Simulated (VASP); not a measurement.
**EuCd2P2: how numerical settings change the zone-centre modes**

Aim: test the modes of EuCd2P2 against the numerical settings. The starting structure is a computed structure from the Materials Project.

Program: VASP 6.6.1. Level of theory: Kohn-Sham DFT with plane waves and PAW; LDA. Results are calculated unless marked as measured.

### 1. Set-up

The structure is trigonal, space group P-3m1 (No. 164). Conventional cell: a = 4.340 Å, b = 4.340 Å, c = 7.133 Å, α = 90.00°, β = 90.00°, γ = 120.00°. Nearest to Eu lie 6 P at 3.06 Å. Nearest to Cd lie 4 P at 2.64 to 2.79 Å. P has 4 Cd at 2.64 to 2.79 Å and 3 Eu at 3.06 Å nearest. Farther neighbours are not listed.

Coordinates:

```xyz
5
Lattice="4.3397 0.0000 0.0000 -2.1699 3.7583 0.0000 0.0000 0.0000 7.1326" Properties=species:S:1:pos:R:3 pbc="T T T"
Eu    0.0000    0.0000    0.0000
Cd    0.0000    2.5055    4.5535
Cd    2.1699    1.2528    2.5791
P     0.0000    2.5055    1.7620
P     2.1699    1.2528    5.3707
```

### 2. Reference modes

The cell comes from a relaxation at this level, not shown (106.21 Å³).

Contents of INCAR:

```
SYSTEM = EuCd2P2
PREC = Accurate
ENCUT = 450
EDIFF = 1E-08
NELM = 150
ISMEAR = 1
SIGMA = 0.15
LREAL = .FALSE.
ALGO = Normal
GGA = CA
NBANDS = 39
ISPIN = 2
MAGMOM = 7 0 0 0 0
LASPH = .TRUE.
LMAXMIX = 6
AMIX = 0.2
BMIX = 1E-04
AMIX_MAG = 0.8
BMIX_MAG = 1E-04
LORBIT = 11
LWAVE = .FALSE.
LCHARG = .FALSE.
KPAR = 8
IBRION = 6
NFREE = 2
POTIM = 0.015
NSW = 1
ISIF = 2
```

Contents of POSCAR:

```
EuCd2P2
1.0
    4.2389611760      0.0000000000      0.0000000000
   -2.1194805880      3.6710480640      0.0000000000
    0.0000000000      0.0000000000      6.8248969853
Eu Cd P
1 2 2
Direct
    0.0000000000      0.0000000000      0.0000000000
    0.3333333333      0.6666666667      0.6399956837
    0.6666666667      0.3333333333      0.3600043163
    0.3333333333      0.6666666667      0.2385928330
    0.6666666667      0.3333333333      0.7614071670
```

Contents of KPOINTS:

```
Automatic mesh
0
Gamma
9 9 6
0 0 0
```

The projector-augmented-wave data sets are Eu, Cd and P (PBE family, release 64).

Started as:

```
$ mpirun -np 8 vasp_std
```

The program printed:

```text
[banner, memory and clock lines left out]
running    8 mpi-ranks, on    1 nodes
 distrk:  each k-point on    1 cores,    8 groups
 distr:  one band on    1 cores,    1 groups

 POSCAR found type information on POSCAR EuCdP
 POSCAR found :  3 types and       5 ions
|                                                                             |
|           W    W    AA    RRRRR   N    N  II  N    N   GGGG   !!!           |
|           W    W   A  A   R    R  NN   N  II  NN   N  G    G  !!!           |
|           W    W  A    A  R    R  N N  N  II  N N  N  G       !!!           |
|           W WW W  AAAAAA  RRRRR   N  N N  II  N  N N  G  GGG   !            |
|           WW  WW  A    A  R   R   N   NN  II  N   NN  G    G                |
|           W    W  A    A  R    R  N    N  II  N    N   GGGG   !!!           |
|                                                                             |
|     For optimal performance we recommend to set                             |
|       NCORE = 2 up to number-of-cores-per-socket                            |
|     NCORE specifies how many cores store one orbital (NPAR=cpu/NCORE).      |
|     This setting can greatly improve the performance of VASP for DFT.       |
|     The default, NCORE=1 might be grossly inefficient on modern             |
|     multi-core architectures or massively parallel machines. Do your        |
|     Unfortunately you need to use the default for GW and RPA                |
|     calculations (for HF NCORE is supported but not extensively tested      |
|     yet).                                                                   |
|                                                                             |

|                                                                             |
|               ----> ADVICE to this user running VASP <----                  |
|                                                                             |
|     You enforced a specific xc type in the INCAR file but a different       |
|     [... a line on the potential file left out ...]
|     I HOPE YOU KNOW WHAT YOU ARE DOING!                                     |
|                                                                             |

 LDA part: xc-table for (Slater(with rela. corr.)+CA(PZ))
 , standard interpolation
 POSCAR, INCAR and KPOINTS ok, starting setup
 FFT: planning ... GRIDC
 FFT: planning ... GRID_SOFT
 FFT: planning ... GRID
 WAVECAR not read
 entering main loop
       N       E                     dE             d eps       ncg     rms          rms(c)
DAV:   1     0.325714111951E+03    0.32571E+03   -0.20177E+04 14466   0.430E+03
DAV:   2     0.968637593765E+01   -0.31603E+03   -0.28601E+03 14791   0.538E+02
DAV:   3    -0.265511961250E+02   -0.36238E+02   -0.35533E+02 14031   0.120E+02
DAV:   4    -0.298518204441E+02   -0.33006E+01   -0.32825E+01 18916   0.253E+01
DAV:   5    -0.300434994133E+02   -0.19168E+00   -0.19154E+00 15895   0.704E+00    0.370E+01
DAV:   6    -0.299429622271E+02    0.10054E+00   -0.37373E+00 16093   0.326E+01    0.223E+01
DAV:   7    -0.298868945874E+02    0.56068E-01   -0.17521E+00 14144   0.683E+00    0.141E+01
DAV:   8    -0.298409074454E+02    0.45987E-01   -0.33587E-01 15176   0.442E+00    0.792E+00
DAV:   9    -0.298473023978E+02   -0.63950E-02   -0.78145E-02 16557   0.294E+00    0.262E+00
DAV:  10    -0.298407555680E+02    0.65468E-02   -0.82013E-02 15926   0.336E+00    0.166E+00
DAV:  11    -0.298325951864E+02    0.81604E-02   -0.60528E-02 13991   0.308E+00    0.902E-01
DAV:  12    -0.298297135391E+02    0.28816E-02   -0.11518E-02 15295   0.102E+00    0.482E-01
DAV:  13    -0.298297999849E+02   -0.86446E-04   -0.13520E-03 13056   0.145E-01    0.366E-01
DAV:  14    -0.298296732275E+02    0.12676E-03   -0.48293E-04 17155   0.268E-01    0.229E-01
DAV:  15    -0.298296637866E+02    0.94409E-05   -0.11266E-04 17704   0.766E-02    0.109E-01
DAV:  16    -0.298296542674E+02    0.95192E-05   -0.64935E-05 15854   0.899E-02    0.349E-02
DAV:  17    -0.298296533446E+02    0.92279E-06   -0.69524E-06 14236   0.192E-02    0.261E-02
DAV:  18    -0.298296521052E+02    0.12393E-05   -0.27010E-06 15576   0.117E-02    0.252E-02
DAV:  19    -0.298296518371E+02    0.26816E-06   -0.12433E-06 13320   0.725E-03    0.111E-02
DAV:  20    -0.298296518573E+02   -0.20242E-07   -0.20001E-07 16993   0.271E-03    0.476E-03
DAV:  21    -0.298296518432E+02    0.14119E-07   -0.22904E-08  8800   0.137E-03    0.409E-03
DAV:  22    -0.298296518398E+02    0.34188E-08   -0.21100E-08  8877   0.129E-03
   1 F= -.29829652E+02 E0= -.29840536E+02  d E =0.326539E-01  mag=     7.0006
[... from here on, the cycles between the ionic steps are left out ...]
   2 F= -.29829187E+02 E0= -.29840074E+02  d E =0.326609E-01  mag=     7.0006
   3 F= -.29829187E+02 E0= -.29840074E+02  d E =0.326612E-01  mag=     7.0006
   4 F= -.29829009E+02 E0= -.29839890E+02  d E =0.326418E-01  mag=     7.0006
   5 F= -.29829009E+02 E0= -.29839890E+02  d E =0.326422E-01  mag=     7.0006
   6 F= -.29829048E+02 E0= -.29839933E+02  d E =0.326536E-01  mag=     7.0007
   7 F= -.29829048E+02 E0= -.29839932E+02  d E =0.326522E-01  mag=     7.0007
   8 F= -.29829182E+02 E0= -.29840030E+02  d E =0.325431E-01  mag=     7.0006
   9 F= -.29829140E+02 E0= -.29840058E+02  d E =0.327527E-01  mag=     7.0007
  10 F= -.29828903E+02 E0= -.29839788E+02  d E =0.326544E-01  mag=     7.0007
  11 F= -.29828903E+02 E0= -.29839788E+02  d E =0.326548E-01  mag=     7.0007
  12 F= -.29829078E+02 E0= -.29840169E+02  d E =0.332733E-01  mag=     7.0006
 Finite differences progress:
  Degree of freedom:   6/  6
  Displacement:        1/  2
  Total:              11/ 12
 bond charge predicted
       N       E                     dE             d eps       ncg     rms          rms(c)
DAV:   1    -0.298265638725E+02    0.25144E-02   -0.41502E-01  9884   0.183E+00    0.441E-01
DAV:   2    -0.298292109223E+02   -0.26470E-02   -0.30680E-02 14800   0.124E+00    0.327E-01
DAV:   3    -0.298291720972E+02    0.38825E-04   -0.10597E-03 15843   0.286E-01    0.247E-01
DAV:   4    -0.298291125126E+02    0.59585E-04   -0.25569E-04 16787   0.180E-01    0.191E-01
DAV:   5    -0.298290756531E+02    0.36860E-04   -0.35045E-04 14528   0.188E-01    0.920E-02
DAV:   6    -0.298290720534E+02    0.35998E-05   -0.73600E-05 14450   0.887E-02    0.509E-02
DAV:   7    -0.298290682543E+02    0.37991E-05   -0.70722E-06 15776   0.175E-02    0.172E-02
DAV:   8    -0.298290655004E+02    0.27538E-05   -0.72210E-06 15100   0.203E-02    0.102E-02
DAV:   9    -0.298290653610E+02    0.13948E-06   -0.19382E-06 14132   0.628E-03    0.591E-03
DAV:  10    -0.298290653345E+02    0.26462E-07   -0.15016E-07 16544   0.309E-03    0.410E-03
DAV:  11    -0.298290653225E+02    0.12014E-07   -0.42334E-08 12179   0.103E-03    0.316E-03
DAV:  12    -0.298290653183E+02    0.41491E-08   -0.17797E-08  8327   0.161E-03
  13 F= -.29829065E+02 E0= -.29839720E+02  d E =0.319645E-01  mag=     7.0007
 Finite differences progress:
  Degree of freedom:   6/  6
  Displacement:        2/  2
  Total:              12/ 12
```

Wall time 13 min (8 MPI ranks of Intel Xeon 6975P-C (Granite Rapids), shared host); peak memory 16 GiB.

Lines that name or quote the potential files are left out of all logs, and their timing lines are given in words.

(Part 1 of 3 ends here.)

[Lines on the potential files, build, host, timing and source positions are cut from VASP's logs without a mark.]

[Logs are printed without paths, hosts, clocks, repeated set-up lines and the standing remarks that a program may print on its own settings, such as how far it seeks lower states.]

[Hosts, paths, dates, database ids (printed as entryN), source tags and the programs' standing remarks are cut or masked in the printed files.]
